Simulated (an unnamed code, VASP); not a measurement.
# MnSe: VASP beside the unnamed code, part 2 of 2

Aim: how closely do two programs agree when they are given the same cell, functional and k mesh?

VASP 6.6.1 and the unnamed code.

So far. Step 2 (unnamed code: single point, LDA, DFT+U): The run ends at a pressure of -1.24 GPa.

The database entry behind the starting cell differs from later determinations by our own check (about 0.4 % short), so it need not match the best structure at ambient conditions.

## 3. VASP: single point, LDA, DFT+U (continued)

Level of this step: LDA, DFT+U (Mn d 4 eV), spin-polarised from a ferromagnetic start (one magnetic atom a cell); plane waves and PAW (Mn_pv, Se) (VASP).

Numbers of over 12 decimals in the logs are rounded to 6 here.

OUTCAR, selected parts (step 3):

```text
ion  position               nearest neighbor table
   1  0.000  0.000  0.000-   2 2.72   2 2.72   2 2.72   2 2.72   2 2.72   2 2.72
   2  0.500  0.500  0.500-   1 2.72   1 2.72   1 2.72   1 2.72   1 2.72   1 2.72

  LATTYP: Found a face centered cubic cell.
 ALAT       =     5.4400000000

 Subroutine GETGRP returns: Found 48 space group operations
 (whereof 48 operations were pure point group operations)

The static configuration has the point symmetry O_h .

 Found     20 irreducible k-points:

   k-points           NKPTS =     20   k-points in BZ     NKDIM =     20   number of bands    NBANDS=     19

   dimension x,y,z NGX =    28 NGY =   28 NGZ =   28
   dimension x,y,z NGXF=    56 NGYF=   56 NGZF=   56

   ENCUT  =  400.0 eV  29.40 Ry    5.42 a.u.   6.27  6.27  6.27*2*pi/ulx,y,z

   NELECT =      19.0000    total number of electrons

 k-points in reciprocal lattice and weights: Automatic mesh
   0.00000000  0.00000000  0.00000000       0.003
   0.14285714  0.00000000  0.00000000       0.023
   0.28571429  0.00000000  0.00000000       0.023
   0.42857143  0.00000000  0.00000000       0.023
   0.14285714  0.14285714  0.00000000       0.017
   0.28571429  0.14285714  0.00000000       0.070
   0.42857143  0.14285714  0.00000000       0.070
  -0.42857143  0.14285714  0.00000000       0.070
  -0.28571429  0.14285714  0.00000000       0.070
[...]
-0.42857143  0.42857143  0.14285714       0.070
  -0.28571429  0.42857143  0.14285714       0.070

atom =   1  type =  1  l = 2

 onsite density matrix

spin component  1

  0.9323 -0.0000  0.0000  0.0000  0.0000
 -0.0000  0.9323 -0.0000  0.0000  0.0000
  0.0000 -0.0000  0.9514 -0.0000 -0.0000
  0.0000  0.0000 -0.0000  0.9323 -0.0000
  0.0000  0.0000 -0.0000 -0.0000  0.9514

spin component  2

  0.0167  0.0000  0.0000  0.0000 -0.0000
  0.0000  0.0167  0.0000 -0.0000 -0.0000
  0.0000  0.0000  0.0845  0.0000  0.0000
  0.0000 -0.0000  0.0000  0.0167  0.0000
 -0.0000 -0.0000  0.0000  0.0000  0.0845

 occupancies and eigenvectors

  o =  0.0167  v =  0.0000  0.0000  0.0000  0.0000  0.0000  0.0002 -0.9999  0.0000  0.0128 -0.0000      0.0000  0.0000  0.0000  0.0000  0.0000  0.0000  0.0000  0.0000  0.0000  0.0000
  o =  0.0167  v =  0.0000  0.0000  0.0000  0.0000  0.0000 -0.0001  0.0128  0.0000  0.9999  0.0000      0.0000  0.0000  0.0000  0.0000  0.0000  0.0000  0.0000  0.0000  0.0000  0.0000
  o =  0.0167  v =  0.0000  0.0000  0.0000  0.0000  0.0000  1.0000  0.0002 -0.0000  0.0001  0.0000      0.0000  0.0000  0.0000  0.0000  0.0000  0.0000  0.0000  0.0000  0.0000  0.0000
  o =  0.0845  v =  0.0000  0.0000  0.0000  0.0000  0.0000  0.0000  0.0000  0.0172  0.0000 -0.9999      0.0000  0.0000  0.0000  0.0000  0.0000  0.0000  0.0000  0.0000  0.0000  0.0000
  o =  0.0845  v =  0.0000  0.0000  0.0000  0.0000  0.0000 -0.0000  0.0000 -0.9999  0.0000 -0.0172      0.0000  0.0000  0.0000  0.0000  0.0000  0.0000  0.0000  0.0000  0.0000  0.0000
  o =  0.9323  v =  0.0000  0.2210  0.0000  0.9753 -0.0000  0.0000  0.0000  0.0000  0.0000  0.0000      0.0000  0.0000  0.0000  0.0000  0.0000  0.0000  0.0000  0.0000  0.0000  0.0000
  o =  0.9323  v =  0.0000  0.9753  0.0000 -0.2210 -0.0000  0.0000  0.0000  0.0000  0.0000  0.0000      0.0000  0.0000  0.0000  0.0000  0.0000  0.0000  0.0000  0.0000  0.0000  0.0000
  o =  0.9323  v =  1.0000  0.0000  0.0000  0.0000  0.0000  0.0000  0.0000  0.0000  0.0000  0.0000      0.0000  0.0000  0.0000  0.0000  0.0000  0.0000  0.0000  0.0000  0.0000  0.0000
  o =  0.9514  v =  0.0000  0.0000 -0.0076  0.0000  1.0000  0.0000  0.0000  0.0000  0.0000  0.0000      0.0000  0.0000  0.0000  0.0000  0.0000  0.0000  0.0000  0.0000  0.0000  0.0000
  o =  0.9514  v =  0.0000  0.0000 -1.0000  0.0000 -0.0076  0.0000  0.0000  0.0000  0.0000  0.0000      0.0000  0.0000  0.0000  0.0000  0.0000  0.0000  0.0000  0.0000  0.0000  0.0000

 average (electrostatic) potential at core
       1 -69.4832       2 -52.4653

 E-fermi :   5.4478

 spin component 1
 k-point     1 :       0.0000    0.0000    0.0000
  band No.  band energies     occupation
    ...
      8       0.2359      1.00000
      9       0.2359      1.00000
     10       4.0926      1.00000
     11       4.0926      1.00000
     12       4.0926      1.00000
     13       6.4117      0.00000
     14      13.3813      0.00000
     15      13.3813      0.00000
     16      13.3813      0.00000
     17      14.8221      0.00000
    ...

 k-point     2 :       0.1429    0.0000    0.0000
  band No.  band energies     occupation
    ...
      8       0.2885      1.00000
      9       0.2885      1.00000
     10       2.7138      1.00000
     11       4.3180      1.00000
     12       4.3180      1.00000
     13       7.7555      0.00000
     14      12.1422      0.00000
     15      13.0758      0.00000
     16      13.0758      0.00000
     17      14.5454      0.00000
    ...

 k-point     3 :       0.2857    0.0000    0.0000
  band No.  band energies     occupation
    ...
      8       0.4166      1.00000
      9       0.4166      1.00000
     10       1.4475      1.00000
     11       4.8017      1.00000
     12       4.8017      1.00000
     13       8.3975      0.00000
     14      11.5165      0.00000
     15      11.5165      0.00000
     16      12.2782      0.00000
     17      14.9103      0.00000
    ...

 k-point     4 :       0.4286    0.0000    0.0000
  band No.  band energies     occupation
    ...
      8       0.5237      1.00000
      9       0.5237      1.00000
     10       1.1691      1.00000
     11       5.2013      0.99283
     12       5.2013      0.99283
     13       7.9441      0.00000
     14      10.4614      0.00000
     15      10.4614      0.00000
     16      13.0802      0.00000
     17      15.9982      0.00000
    ...

 k-point     5 :       0.1429    0.1429    0.0000
  band No.  band energies     occupation
    ...
      8       0.2494      1.00000
      9       0.2494      1.00000
     10       3.1634      1.00000
     11       3.8251      1.00000
     12       3.8251      1.00000
     13       8.4031      0.00000
     14      11.9073      0.00000
     15      11.9640      0.00000
     16      13.4296      0.00000
     17      13.4296      0.00000
    ...

 k-point     6 :       0.2857    0.1429    0.0000
  band No.  band energies     occupation
    ...
      8       0.3252      1.00000
      9       0.4200      1.00000
     10       1.9188      1.00000
     11       3.8349      1.00000
     12       4.2402      1.00000
     13       9.1975      0.00000
     14      10.5042      0.00000
     15      11.6039      0.00000
     16      12.9934      0.00000
     17      14.3402      0.00000
    ...

  Total       -0.5527728     -0.5527728     -0.5527728      0.0000000      0.0000000     -0.0000000
  in kB      -22.0049585    -22.0049585    -22.0049585      0.0000000      0.0000000     -0.0000000
  external PRESSURE =     -22.0049585 kB  Pullay stress =       0.0000000 kB

  energy-cutoff  :      400.00
  volume of cell :       40.25
      direct lattice vectors                 reciprocal lattice vectors
     0.000000000  2.720000000  2.720000000    -0.183823529  0.183823529  0.183823529
     2.720000000  0.000000000  2.720000000     0.183823529 -0.183823529  0.183823529
     2.720000000  2.720000000  0.000000000     0.183823529  0.183823529 -0.183823529

 POSITION                                       TOTAL-FORCE (eV/Angst)
 -----------------------------------------------------------------------------------
      0.00000      0.00000      0.00000        -0.000000      0.000000     -0.000000
      2.72000      2.72000      2.72000         0.000000     -0.000000      0.000000
 -----------------------------------------------------------------------------------
    total drift:                               -0.000000      0.000000      0.000000

  FREE ENERGIE OF THE ION-ELECTRON SYSTEM (eV)
  ---------------------------------------------------
  free  energy   TOTEN  =       -12.8507587413 eV

  energy  without entropy=      -12.8501259265  energy(sigma->0) =      -12.85044233

 total charge
# of ion       s       p       d       tot
------------------------------------------
    1        0.235   6.172   4.901  11.308
    2        1.447   2.440   0.024   3.911
--------------------------------------------------
tot          1.682   8.612   4.925  15.219

 magnetization (x)
# of ion       s       p       d       tot
------------------------------------------
    1        0.046   0.036   4.471   4.552
    2        0.018   0.072   0.013   0.102
--------------------------------------------------
tot          0.064   0.107   4.483   4.654

[... 6 further parts left out ...]
```

The cell holds one magnetic atom, so no antiferromagnetic order fits into it. Experiment finds antiferromagnetic order in this phase (below 130 K, arxiv:1410.6562), so this ferromagnetic run describes another state. At this level the cell is under a tension of 2.2 GPa, so at these settings it is away from equilibrium.

## 4. Side by side

Known differences besides the PAW data sets themselves: U acts on the PAW sphere in VASP and on atomic orbitals in the unnamed code, so only states and trends compare; the two LDA forms differ slightly; the data sets hold 31 valence electrons in the unnamed code (default PAW (the set named soft_2) files) and 19 in VASP; the cutoff is 420 eV in the unnamed code and 400 eV in VASP; the unnamed code makes its cores anew for this functional, VASP keeps those of its PBE data sets; site moments are counted in spheres of each program's own size. Total energies have different zeros and are not compared.

The two programs side by side:

```csv
quantity,unnamed code,VASP,difference
pressure (GPa),-1.24,-2.20,+0.96
gap on the k mesh (eV),0.380,0.330,+0.050
total moment (μB),5.00,5.00,0.00
moment on Mn1 (μB),4.53,4.55,-0.02
moment on Se2 (μB),0.10,0.10,0.00
```

## 5. Summary of results

| Quantity | Value |
| --- | --- |
| difference in moment on Mn1 (single point, LDA, DFT+U) | -0.023 μB |

In words: The difference in moment on Mn1 is -0.023 μB (single point, LDA, DFT+U). How closely two codes agree says nothing of how well the functional describes the real material.

[Lines on the potential files, build, host, timing and source positions are cut from VASP's logs without a mark.]

[Logs are printed without paths, hosts, clocks, repeated set-up lines and the standing remarks that a program may print on its own settings, such as how far it seeks lower states.]

[Hosts, paths, dates, database ids (printed as entryN), source tags and the programs' standing remarks are cut or masked in the printed files.]
